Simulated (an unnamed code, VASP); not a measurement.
## Ge (Germanium) in two plane-wave programs

Aim: how closely do two programs agree when they are given the same cell, functional and k mesh? The structure shown is the end of the unnamed-code relaxation below.

Method: plane waves, with VASP 6.6.1 beside it; r2SCAN, in the unnamed code.

## (1) Starting point

The structure is tetragonal, space group I4_1/amd (No. 141). Conventional cell: a = 3.932 Å, b = 3.932 Å, c = 5.753 Å, α = 90.00°, β = 90.00°, γ = 90.00°. Ge has 4 Ge at 2.44 Å nearest.

## (2) the unnamed code: relaxation, r2SCAN

The unnamed code runs on its PAW soft_1 files.

This run makes the geometry at which the two programs are then compared.

Contents of input.yaml:

```yaml
crystal:
  lattice:
    - [0.0, 2.7801823295, 2.8567419613]
    - [2.7801823295, 0.0, 2.8567419613]
    - [2.7801823295, 2.7801823295, 0.0]
  atoms:
    - { symbol: Ge, position: [0.4999860962, 0.4999860962, 0.4999891482] }
    - { symbol: Ge, position: [0.7500139038, 0.7500139038, 0.7500108518] }
  conventional_axes: [[-1, 1, 1], [1, -1, 1], [1, 1, -1]]
kpoints:
  mp_grid: { grid: [12, 12, 12], shift: [0.5, 0.5, 0.5] }
hamiltonian:
  xc: r2scan
  pseudopotentials: { kind: paw, paw: { folder: soft_1 } }
scf:
  occupations: { method: gaussian, width: 0.02 }
output:
  forces: true
  stress: true
  eigenvalues: true
relax:
  adjacent_minimum: "off"
  f_tol: 0.001
  max_steps: 60
  cell: { stress_tol: 0.01, fix: [a, b, angles] }
```

Launch:

```bash
$ dft run input.yaml --threads 4 --pin off --max-ram 10240MiB --backend cpu --events-out ev --progress --plain --runs-dir out
```

Numbers of over 12 decimals in the logs are rounded to 6 here.

What it wrote:

```text
Engine: dft, aarch64-unknown-linux-gnu
Pseudopotentials: kind: paw
Pseudopotential: Ge, paw, valence charge 14, recommended cutoff 500 eV (meta_gga), soft_1/Ge.paw
Functional definition: r2SCAN
  parameter k0 = 0.174
  parameter k1 = 0.065
  parameter a1 = 4.9479
  exchange = r2scan_x(k0 = k0, k1 = k1, a1 = a1)
  correlation = r2scan_c
Crystal: 2 atoms, lattice volume = 44.162 Å³
Basis set: ecut = 500 eV, 1131 PW (Γ), exchange–correlation on 120×120×120 points (64 copies of the dense FFT grid, shifted against one another)
Bands: 18, of which v1, the nominal top of the filled ones, is band 14 counted from 1 (13 counted from 0)
Symmetry: 4 space group operations
Space group: C2/m (ITA 12), of the structure as read, at distance tolerance 3.5e-5 Å
k-points: 468 of 1728
Non-local potential: Ge, projectors of the file, l = 0: 2, l = 1: 2, l = 2: 3, l = 3: 1
PAW form: soft (Blöchl's): semilocal exchange-correlation on the pseudo side does not see the compensation charge
PAW frozen core: Ge, regenerated for the run's functional (the file was generated under x = pbe(κ = 0.804, μ = 0.219515), c = pbe(β = 0.066725))
PAW one-centre angular grid: Ge, 590 points (default); XC on 160 Gauss nodes
Initial density: superposition of atomic densities (chi_scale 0.1, normalization cell)
Initial wavefunctions: pseudopotential atomic-orbital guess
Functional: x = r2scan, c = r2scan; τ floored in thin density (d = 2e-4 eV/Å³)
iter 1 solved again at ethr=1.76e-3 eV; its pass at ethr=3.10e-3 eV (dr2=4.93e-1 eV) is discarded
SCF iter   1: F=—  HF=-8605.738064 eV  |F-HF|=—  |Δ(HF+E_count)|=         —  Δρ=3.86e-2  dr2=4.97e-1  dr2_τ=5.18e-3  ethr=1.76e-3  ⟨swp⟩=1.0  Hψ=51640  notcnv=0
preconditioner: auto → none  [insulator: Δε(μ)=0.433 eV  Ē_g=24.464 eV  σ=0.020 eV  W_gap=1.00  n_scr=14 (ndim 8)  ℏωp=29.6 eV  f_vac=0.000  D(μ)=0.00/eV (n_scr^D=0)  ε∞_Penn≈2.5]
SCF iter   2: F=—  HF=-8605.782916 eV  |F-HF|=—  |Δ(HF+E_count)|=   4.49e-2  Δρ=1.96e-2  dr2=1.05e-1  dr2_τ=6.94e-4  ethr=1.76e-3  ⟨swp⟩=2.1  Hψ=10360  notcnv=0
SCF iter   3: F=—  HF=-8605.815372 eV  |F-HF|=—  |Δ(HF+E_count)|=   3.25e-2  Δρ=3.11e-3  dr2=1.73e-3  dr2_τ=3.56e-5  ethr=3.76e-4  ⟨swp⟩=3.2  Hψ=16970  notcnv=0
SCF iter   4: F=—  HF=-8605.813700 eV  |F-HF|=—  |Δ(HF+E_count)|=   1.67e-3  Δρ=6.71e-4  dr2=7.55e-5  dr2_τ=1.03e-6  ethr=6.18e-6  ⟨swp⟩=2.1  Hψ=16903  notcnv=0
SCF iter   5: F=—  HF=-8605.813732 eV  |F-HF|=—  |Δ(HF+E_count)|=   3.25e-5  Δρ=1.34e-4  dr2=3.08e-6  dr2_τ=5.55e-8  ethr=2.70e-7  ⟨swp⟩=2.0  Hψ=14976  notcnv=0
SCF iter   6: F=-8605.813733 eV  HF=-8605.813733 eV  |F-HF|=5.38e-9  |Δ(HF+E_count)|=   1.10e-6  Δρ=4.13e-6  dr2=2.16e-9  dr2_τ=9.37e-11  ethr=3.57e-10  ⟨swp⟩=3.8  Hψ=38668  notcnv=0
SCF 1 converged in 6 iterations: F = -8605.813733 eV  dr2 = 2.16e-9
  greatest PAW one-centre occupation: 0.998 electrons in one spin orbital (limit 2), on the Ge atom at site 1 (counted from 0), in its partial waves of l = 2
relax step   1: F+E_penalty+E_count = -8605.81373312 eV  Δ(F+E_penalty+E_count) = +0.000e0 eV  max|allowed force component| = 3.465e-4 eV/Å  Δτ_max = 0.0000 Å  P = +2.579 GPa  Ω = 44.162 Å³  fix = [a, b, alpha, beta, gamma]  reactions: a +3.381, b +3.381 GPa; alpha +0.003, beta +0.003, gamma +0.004 GPa/rad  (6 SCF iters, dr2 threshold 1.00e-7 eV, accepted)
[...]
relax step   2: F+E_penalty+E_count = -8605.81460549 eV  Δ(F+E_penalty+E_count) = -8.724e-4 eV  max|allowed force component| = 2.655e-4 eV/Å  Δτ_max = 0.0000 Å  P = +2.015 GPa  Ω = 44.465 Å³  energy of the carried Pulay correction = -4.562e-5 eV  fix = [a, b, alpha, beta, gamma]  reactions: a +3.025, b +3.025 GPa; alpha +0.002, beta +0.002, gamma +0.003 GPa/rad  (4 SCF iters, dr2 threshold 2.00e-7 eV, accepted)
[...]
relax step   3: F+E_penalty+E_count = -8605.81465282 eV  Δ(F+E_penalty+E_count) = -4.733e-5 eV  max|allowed force component| = 2.653e-4 eV/Å  Δτ_max = 0.0000 Å  P = +2.016 GPa  Ω = 44.465 Å³  fix = [a, b, alpha, beta, gamma]  reactions: a +3.025, b +3.025 GPa; alpha +0.002, beta +0.002, gamma +0.003 GPa/rad  stress off target by 1.95e-3 GPa on what of the cell is left free  SCF on the basis re-selected at this cell (its energy is not comparable with the rows above)  (6 SCF iters)
basis re-selected at this cell: Δ(F+E_penalty+E_count) = -4.733e-5 eV, ΔP = +0.000 GPa vs the last step (what re-selecting the basis moved, of the pressure what is left beyond the Pulay correction that the steps carried, after the strain that the cell walked since its last selection, with what the two solves' SCF thresholds leave and, on support functions, any second-order correction that the steps lacked; it is no m [...]
SCF converged after 6 iterations
Free energy (F): -8605.814653 eV
Harris-Foulkes:  -8605.814653 eV  (|F-HF|=3.64e-12)
Internal energy: -8605.814653 eV  (E = F + TS)
E sigma→0 (E₀):  -8605.814653 eV
Fermi energy:    8.872787 eV
--- Per-component energies (eV) ---
  E_band       = -312.991582
  E_kinetic    = 185.616331
  E_local      = -4475.362742  (includes V_loc(G=0)·N_el)
  E_nonlocal   = 436.930966
  E_hartree    = 2137.956217
  E_xc         = -132.115527
  E_vxc        = -137.163984  (∫ρ·V_xc dr)
  E_paw        = -4052.778586  (= ΣΔE_a)
  E_vpaw       = -606.090009  (= ΣTr[D̂ρ^β])
  E_aug_tail   = -0.000009  (compensation charges beyond the density's cutoff)
  E_vtau       = 7.165432  (kinetic-family band-sum trace: ∫τ·v_τ [+ j·A + Jᵃ·Aᵃ] dr)
  E_ewald      = -2703.889782
  E_core_change = -2.171521  (= ΣΔE_core)
  E_smearing   = -0.000000  (= −TS)
  E_closure    = -0.000000  (closes the sum)
  Σ components = -8605.814653   (vs F -8605.814653, Δ=0.00e0)
--- Forces (eV/Å), atoms counted from 1 ---
  atom   1  Ge    -0.00003231    -0.00003231    -0.00026525
  atom   2  Ge     0.00003231     0.00003231     0.00026525
  max |Σ_I F_I| component: 0.00e0 eV/Å
--- Stress (GPa, compression-positive) ---
        3.024597      -0.003278      -0.002343
       -0.003278       3.024597      -0.002343
       -0.002343      -0.002343      -0.001947
  P = ⅓ Tr σ = 2.0157 GPa (20.157 kbar)
--- Band table (eV; the first three rows and the last of 468) ---
  k-point 0: bands = [... 10 lower, -4.8258, 7.9812, 8.4672, 8.6395, 9.6283, 11.3353, 11.3465, 11.5404]
  k-point 1: bands = [... 10 lower, -4.7030, 6.7953, 7.8949, 8.5685, 10.1947, 11.4667, 11.5423, 12.3751]
  k-point 2: bands = [... 10 lower, -4.4036, 5.0860, 7.4523, 8.2401, 10.0735, 11.9378, 12.2030, 13.6269]
  k-point 467: bands = [... 10 lower, -2.5353, 0.6753, 6.3509, 6.9033, 9.7906, 12.5625, 12.8646, 16.6582]
--- Relaxed structure (2 steps of the walk, 2 accepted, 1 SCFs on fresh bases) ---
  F+E_penalty+E_count = -8605.81465282 eV   max|allowed force component| = 2.653e-4 eV/Å   (the final SCF, on the basis selected at the relaxed cell)
  cell:  # Å, volume = 44.4650 Å³
    - [0, 2.7801823295, 2.876353]
    - [2.7801823295, 0, 2.876353]
    - [2.7801823295, 2.7801823295, 0]
  atoms:
    - { symbol: Ge, position: [0.499986, 0.499986, 0.499994] }
    - { symbol: Ge, position: [0.750014, 0.750014, 0.750006] }
```

Wall time 26 s (4 threads of Arm Neoverse V2, shared host); peak memory 0.79 GiB.

[end of part 1 of 3]

[Lines on the potential files, build, host, timing and source positions are cut from VASP's logs without a mark.]

[Logs are printed without paths, hosts, clocks, repeated set-up lines and the standing remarks that a program may print on its own settings, such as how far it seeks lower states.]

[Hosts, paths, dates, database ids (printed as entryN), source tags and the programs' standing remarks are cut or masked in the printed files.]

[VASP runs that did not converge can be left out without a line of their own.]
